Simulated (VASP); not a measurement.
# CdPd3 (Pm-3m) in VASP: notebook

Runs on CdPd3. Level: PBEsol+D3(BJ). Tasks: single point.

Everything below comes from runs of VASP 6.6.1. Logs are shortened: lines on timing, memory, paths and dates and some standing lists are left out, and cuts for length are marked.

### 1 The cell of the first run

The structure is cubic, space group Pm-3m (No. 221). Conventional cell: a = 4.050 Å, b = 4.050 Å, c = 4.050 Å, α = 90.00°, β = 90.00°, γ = 90.00°. Within 3.8 Å of Cd (site symmetry m-3m) lie 12 Pd at 2.86 Å. Within 3.8 Å of Pd (site symmetry 4/mmm) lie 4 Cd at 2.86 Å and 8 Pd at 2.86 Å.

### 2 Single point, PBEsol+D3(BJ)

Input file INCAR:

```
PREC = Accurate ; ENCUT = 500
EDIFF = 1E-6 ; ISMEAR = 1
SIGMA = 0.3 ; LREAL = F
LASPH = T ; NELM = 120
ALGO = Normal ; ISIF = 2
LWAVE = F ; LCHARG = F
GGA = PS ; IVDW = 12
NBANDS = 29 ; GGA_COMPAT = F
```

Input file KPOINTS:

```
Automatic mesh
0
Gamma
  6 6 6
```

Input file POSCAR:

```
CdPd3
1.0
    4.0495707818      0.0000000000      0.0000000000
    0.0000000000      4.0495707818      0.0000000000
    0.0000000000      0.0000000000      4.0495707818
Cd Pd
1 3
Direct
    0.0000000000      0.0000000000      0.0000000000
    0.0000000000      0.5000000000      0.5000000000
    0.5000000000      0.0000000000      0.5000000000
    0.5000000000      0.5000000000      0.0000000000
```

Potentials or basis: VASP PAW PBE potentials, release 64 (Cd, Pd).

Run with:

```
$ cat potpaw_PBE.64/Cd/POTCAR potpaw_PBE.64/Pd/POTCAR > POTCAR
$ mpirun -np 1 vasp_std > vasp.out
```

OUTCAR:

```text
PREC = Accurate
   ENCUT = 500
   EDIFF = 1E-6
   ISMEAR = 1
   LREAL = F
   LASPH = T
   NELM = 120
   ISIF = 2
   GGA = PS
   IVDW = 12
 IVDW          = 12

 ion  position               nearest neighbor table
   1  0.000  0.000  0.000-   2 2.86   3 2.86   4 2.86   2 2.86   3 2.86   2 2.86   4 2.86   2 2.86
                             3 2.86   4 2.86   3 2.86   4 2.86
   2  0.000  0.500  0.500-   1 2.86   3 2.86   4 2.86   1 2.86   4 2.86   1 2.86   3 2.86   1 2.86
                             3 2.86   4 2.86   4 2.86   3 2.86
   3  0.500  0.000  0.500-   1 2.86   2 2.86   4 2.86   1 2.86   4 2.86   2 2.86   4 2.86   4 2.86
                             1 2.86   2 2.86   1 2.86   2 2.86
   4  0.500  0.500  0.000-   1 2.86   2 2.86   3 2.86   2 2.86   3 2.86   1 2.86   3 2.86   3 2.86
                             1 2.86   2 2.86   2 2.86   1 2.86

  LATTYP: Found a simple cubic cell.
 ALAT       =     4.0495707818

  Lattice vectors:

 A1 = (   4.0495707818,   0.0000000000,   0.0000000000)
 A2 = (   0.0000000000,   4.0495707818,   0.0000000000)
 A3 = (   0.0000000000,   0.0000000000,   4.0495707818)

Analysis of symmetry for initial positions (statically):
=====================================================================
 Subroutine PRICEL returns:
 Original cell was already a primitive cell.

 Routine SETGRP: Setting up the symmetry group for a
 simple cubic supercell.

 Subroutine GETGRP returns: Found 48 space group operations
 (whereof 48 operations were pure point group operations)
 out of a pool of 48 trial point group operations.

The static configuration has the point symmetry O_h .

Analysis of symmetry for dynamics (positions and initial velocities):
=====================================================================
 Subroutine PRICEL returns:
 Original cell was already a primitive cell.

 Routine SETGRP: Setting up the symmetry group for a
 simple cubic supercell.

 Subroutine GETGRP returns: Found 48 space group operations
 (whereof 48 operations were pure point group operations)
 out of a pool of 48 trial point group operations.

The dynamic configuration has the point symmetry O_h .

 Subroutine INISYM returns: Found 48 space group operations
 (whereof 48 operations are pure point group operations),
 and found     1 'primitive' translations

----------------------------------------------------------------------------------------

                                     Primitive cell

  volume of cell :      66.4090

  direct lattice vectors                    reciprocal lattice vectors
     4.049570782  0.000000000  0.000000000     0.246939751  0.000000000  0.000000000
     0.000000000  4.049570782  0.000000000     0.000000000  0.246939751  0.000000000
     0.000000000  0.000000000  4.049570782     0.000000000  0.000000000  0.246939751

  length of vectors
     4.049570782  4.049570782  4.049570782     0.246939751  0.246939751  0.246939751

  position of ions in fractional coordinates (direct lattice)
     0.000000000  0.000000000  0.000000000
     0.000000000  0.500000000  0.500000000
     0.500000000  0.000000000  0.500000000
     0.500000000  0.500000000  0.000000000

  ion indices of the primitive-cell ions
   primitive index   ion index
                 1           1
                 2           2
                 3           3
                 4           4

----------------------------------------------------------------------------------------

 KPOINTS: Automatic mesh

Automatic generation of k-mesh.
 Grid dimensions read from file:
 generate k-points for:    6    6    6

 Generating k-lattice:

  Cartesian coordinates                     Fractional coordinates (reciprocal lattice)
     0.041156625  0.000000000  0.000000000     0.166666667  0.000000000  0.000000000
     0.000000000  0.041156625  0.000000000     0.000000000  0.166666667  0.000000000
     0.000000000  0.000000000  0.041156625     0.000000000  0.000000000  0.166666667

  Length of vectors
     0.041156625  0.041156625  0.041156625

  Shift w.r.t. Gamma in fractional coordinates (k-lattice)
     0.000000000  0.000000000  0.000000000

 Subroutine IBZKPT returns following result:
 ===========================================

 Found     20 irreducible k-points:

 Following reciprocal coordinates:
            Coordinates               Weight
  0.000000  0.000000  0.000000      1.000000
  0.166667  0.000000  0.000000      6.000000
  0.333333  0.000000  0.000000      6.000000
  0.500000  0.000000  0.000000      3.000000
  0.166667  0.166667  0.000000     12.000000
  0.333333  0.166667  0.000000     24.000000
[... 12 lines left out ...]
  0.500000  0.500000  0.333333      6.000000
  0.500000  0.500000  0.500000      1.000000
   k-points           NKPTS =     20   k-points in BZ     NKDIM =     20   number of bands    NBANDS=     29
   number of dos      NEDOS =    301   number of ions     NIONS =      4
   total plane-waves  NPLWV =  27000
   dimension x,y,z NGX =    30 NGY =   30 NGZ =   30
   dimension x,y,z NGXF=    60 NGYF=   60 NGZF=   60
   ions per type =               1   3
   NGX,Y,Z   is equivalent  to a cutoff of  12.32, 12.32, 12.32 a.u.
   NGXF,Y,Z  is equivalent  to a cutoff of  24.63, 24.63, 24.63 a.u.
 SYSTEM =  unknown system
   PREC   = accura    normal or accurate (medium, high low for compatibility)
   ISTART =      0    job   : 0-new  1-cont  2-samecut
   ICHARG =      2    charge: 1-file 2-atom 10-const
   ISPIN  =      1    spin polarized calculation?
   LNONCOLLINEAR =      F non collinear calculations
   LSORBIT =      F    spin-orbit coupling
   LASPH  =      T    aspherical Exc in radial PAW
   ENCUT  =  500.0 eV  36.75 Ry    6.06 a.u.   7.38  7.38  7.38*2*pi/ulx,y,z
   NELM   =    120;   NELMIN=  2; NELMDL= -5     # of ELM steps
   EDIFF  = 0.1E-05   stopping-criterion for ELM
   LREAL  =      F    real-space projection
   EDIFFG = 0.1E-04   stopping-criterion for IOM
   NSW    =      0    number of steps for IOM
   IBRION =     -1    ionic relax: 0-MD 1-quasi-New 2-CG
   NFREE  =      0    steps in history (QN), initial steepest desc. (CG)
   ISIF   =      2    stress and relaxation
   ISYM   =      2    0-nonsym 1-usesym 2-fastsym
   POTIM  = 0.5000    time-step for ionic-motion
   TEBEG  =    0.0;   TEEND  =   0.0 temperature during run
   PSTRESS=    0.0 pullay stress
   NELECT =      42.0000    total number of electrons
   NUPDOWN=      -1.0000    fix difference up-down
   EMIN   =  10.00;   EMAX   =-10.00  energy-range for DOS
   EFERMI =   0.00;   METHOD = LEGACY
   ISMEAR =     1;   SIGMA  =   0.30  broadening in eV -4-tet -1-fermi 0-gaus
   EFERMI_NEDOS =   21; number of points for ismear=-14 and -15
   IALGO  =     38    algorithm
   IMIX   =      4    mixing-type and parameters
     AMIX     =   0.40;   BMIX     =  1.00
     AMIX_MAG =   1.60;   BMIX_MAG =  1.00
  volume/ion in A,a.u.               =      16.60       112.04
  Fermi-wavevector in a.u.,A,eV,Ry     =   1.405235  2.655509 26.867223  1.974685
  Thomas-Fermi vector in A             =   2.527716
   LORBIT       =      0    0 simple, 1 ext, 2 COOP (PROOUT), +10 PAW based schemes
   GGA     = PS    functional components
   LHFCALC =     F    Hartree Fock is set to
   AEXX    =    0.0000 exact exchange contribution
   IVDW    =    12    specifies the selected vdW correction
   LEPSILON=     F    determine dielectric tensor
   LRPA    =     F    only Hartree local field effects (RPA)
 non-spin polarized calculation
 Methfessel and Paxton  Order N= 1 SIGMA  =   0.30
  energy-cutoff  :      500.00
  volume of cell :       66.41
 maximum number of plane-waves:      1743
 NGX is ok and might be reduce to    30
   NGX = 15   NGY = 15   NGZ = 15

 number of electron      41.9999978 magnetization

 Free energy of the ion-electron system (eV)
  ---------------------------------------------------
  ext. energy  EPLUGINS =         0.00000000
  ---------------------------------------------------
  free energy    TOTEN  =       -19.87311375 eV

  energy without entropy =      -19.83457358  energy(sigma->0) =      -19.86026702

 E-fermi :   6.7741     XC(G=0): -12.6432

 val. band max:        6.7575902641   @ k =   0.3333   0.3333   0.3333
 cond. band min:       6.7781865462   @ k =   0.5000   0.3333   0.3333
 fundamental gap:      0.0205962821
 Fermi energy:         6.7741238423

 k-point     1 :       0.0000    0.0000    0.0000
  band No.  band energies     occupation
      1      -1.4742      2.00000
      2      -1.4742      2.00000
      3      -1.3081      2.00000
      4      -1.3081      2.00000
      5      -1.3081      2.00000
      6      -0.6422      2.00000
[... 21 lines left out ...]
     28      17.8892      0.00000
     29      17.8892      0.00000

 k-point     2 :       0.1667    0.0000    0.0000
  band No.  band energies     occupation
      1      -1.4334      2.00000
      2      -1.3984      2.00000
      3      -1.2931      2.00000
      4      -1.2700      2.00000
      5      -1.2700      2.00000
      6      -0.3443      2.00000
[... 21 lines left out ...]
     28      17.4966      0.00000
     29      17.5048      0.00000

 k-point     3 :       0.3333    0.0000    0.0000
  band No.  band energies     occupation
      1      -1.3514      2.00000
      2      -1.2629      2.00000
      3      -1.2478      2.00000
      4      -1.1896      2.00000
      5      -1.1896      2.00000
      6       0.5261      2.00000
[... 21 lines left out ...]
     28      15.8569      0.00000
     29      16.7233      0.00000

 k-point     4 :       0.5000    0.0000    0.0000
  band No.  band energies     occupation
      1      -1.3103      2.00000
      2      -1.2476      2.00000
      3      -1.1714      2.00000
      4      -1.1471      2.00000
      5      -1.1471      2.00000
      6       1.6775      2.00000
[... 469 lines left out ...]
     28      14.6491      0.00000
     29      21.5326      0.00000

 k-point    19 :       0.5000    0.5000    0.3333
  band No.  band energies     occupation
      1      -1.4032      2.00000
      2      -1.3593      2.00000
      3      -1.3593      2.00000
      4      -1.0442      2.00000
      5      -0.9812      2.00000
      6       1.5486      2.00000
[... 21 lines left out ...]
     28      13.2037      0.00000
     29      21.9252      0.00000

 k-point    20 :       0.5000    0.5000    0.5000
  band No.  band energies     occupation
      1      -1.4220      2.00000
      2      -1.4220      2.00000
      3      -1.4220      2.00000
      4      -0.9991      2.00000
      5      -0.9991      2.00000
      6       1.3905      2.00000
[... 21 lines left out ...]
     28      12.2892     -0.00000
     29      22.6471      0.00000

------------------------ aborting loop because EDIFF is reached ----------------------------------------

 Edisp (eV)   -2.19723

 E8    (eV) :    -1.4681

  FORCE on cell =-STRESS in cart. coord.  units (eV):
  Direction    XX          YY          ZZ          XY          YZ          ZX
  --------------------------------------------------------------------------------------
  -------------------------------------------------------------------------------------
  Total      -6.11035    -6.11035    -6.11035     0.00000     0.00000    -0.00000
  in kB    -147.41767  -147.41767  -147.41767     0.00000     0.00000    -0.00000
  external pressure =     -147.42 kB  Pullay stress =        0.00 kB

 VOLUME and BASIS-vectors are now :
 -----------------------------------------------------------------------------
  energy-cutoff  :      500.00
  volume of cell :       66.41
      direct lattice vectors                 reciprocal lattice vectors
     4.049570782  0.000000000  0.000000000     0.246939751  0.000000000  0.000000000
     0.000000000  4.049570782  0.000000000     0.000000000  0.246939751  0.000000000
     0.000000000  0.000000000  4.049570782     0.000000000  0.000000000  0.246939751

 POSITION                                       TOTAL-FORCE (eV/Angst)
 -----------------------------------------------------------------------------------
      0.00000      0.00000      0.00000         0.000000      0.000000      0.000000
      0.00000      2.02479      2.02479         0.000000      0.000000      0.000000
      2.02479      0.00000      2.02479         0.000000      0.000000      0.000000
      2.02479      2.02479      0.00000         0.000000      0.000000      0.000000
 -----------------------------------------------------------------------------------
    total drift:                                0.000000      0.000000     -0.000000

  FREE ENERGIE OF THE ION-ELECTRON SYSTEM (eV)
  ---------------------------------------------------
  free  energy   TOTEN  =       -22.0703430135 eV

  energy  without entropy=      -22.0318028441  energy(sigma->0) =      -22.05749629
```

Wall time 46 s (1 thread of Intel Xeon 8259CL, shared host); peak memory 0.19 GiB.

Results:

- Free energy: -22.0703 eV
- Pressure: -14.7 GPa
- Band gap on the k mesh: zero (bands 21 and 22 overlap by 0.51 eV)
- Dispersion energy per atom: -0.549 eV

Levels at points of the mesh, in eV from the Fermi level:
| k point | band 19 | band 20 | band 21 | band 22 | band 23 | band 24 |
| --- | --- | --- | --- | --- | --- | --- |
| (0.00, 0.00, 0.00) | 0.23 | 0.23 | 0.23 | 2.22 | 2.22 | 2.22 |
| (0.50, 0.00, 0.00) | -1.36 | -1.18 | -0.57 | 0.23 | 6.79 | 6.79 |
| (0.50, 0.50, 0.00) | -1.14 | -1.08 | 0.26 | 0.39 | 1.67 | 1.67 |
| (0.50, 0.50, 0.50) | -0.05 | -0.05 | -0.05 | -0.05 | -0.05 | 1.04 |

Caveat: three body term missing; the cell stands under tension; the PAW data sets were made with another functional, which shifts forces and pressure a little.

### 3 Single point, PBEsol+D3(BJ)

This run uses another cell than the first one, of 16.92 Å³/atom.

Input file INCAR:

```
PREC = Accurate ; ENCUT = 500
EDIFF = 1E-6 ; ISMEAR = 1
SIGMA = 0.3 ; LREAL = False
LASPH = True ; NELM = 120
ALGO = Normal ; ISIF = 2
LWAVE = False ; LCHARG = False
GGA = PS ; IVDW = 12
NBANDS = 29 ; GGA_COMPAT = False
```

Input file KPOINTS:

```
regular mesh
0
Gamma
  6 6 6
```

Input file POSCAR:

```
CdPd3
1.0
    4.0753649217      0.0000000000      0.0000000000
    0.0000000000      4.0753649217      0.0000000000
    0.0000000000      0.0000000000      4.0753649217
Cd Pd
1 3
Direct
    0.0000000000      0.0000000000      0.0000000000
    0.0000000000      0.5000000000      0.5000000000
    0.5000000000      0.0000000000      0.5000000000
    0.5000000000      0.5000000000      0.0000000000
```

Potentials or basis: VASP PAW PBE potentials, release 64 (Cd, Pd).

Run with:

```
$ cat potpaw_PBE.64/Cd/POTCAR potpaw_PBE.64/Pd/POTCAR > POTCAR
$ mpirun -np 1 vasp_std > vasp.out
```

Wall time 52 s (1 thread of Intel Xeon 8259CL, shared host); peak memory 0.19 GiB.

It converged, with:

```yaml
Free_energy: -21.9456 eV
Pressure: -16.6 GPa
Band_gap_on_the_k_mesh: zero (bands 21 and 22 overlap by 0.50 eV)
Dispersion_energy_per_atom: -0.539 eV
```

Levels at points of the mesh, in eV from the Fermi level:
| k point | band 17 | band 18 | band 19 | band 20 | band 21 | band 22 | band 23 | band 24 | band 25 | band 26 |
| --- | --- | --- | --- | --- | --- | --- | --- | --- | --- | --- |
| (0.00, 0.00, 0.00) | -0.57 | -0.11 | 0.21 | 0.21 | 0.21 | 2.23 | 2.23 | 2.23 | 7.37 | 8.33 |
| (0.50, 0.00, 0.00) | -1.34 | -1.34 | -1.31 | -1.14 | -0.55 | 0.22 | 6.70 | 6.70 | 7.07 | 7.17 |
| (0.50, 0.50, 0.00) | -1.55 | -1.55 | -1.11 | -1.05 | 0.25 | 0.38 | 1.63 | 1.63 | 9.08 | 9.60 |
| (0.50, 0.50, 0.50) | -0.97 | -0.06 | -0.06 | -0.06 | -0.01 | -0.01 | -0.01 | 1.07 | 4.02 | 5.39 |

Caveat: three body term missing; the cell stands under tension; the PAW data sets were made with another functional, which shifts forces and pressure a little.

The gap in the log of VASP goes by the Fermi energy; the results here count the filled bands.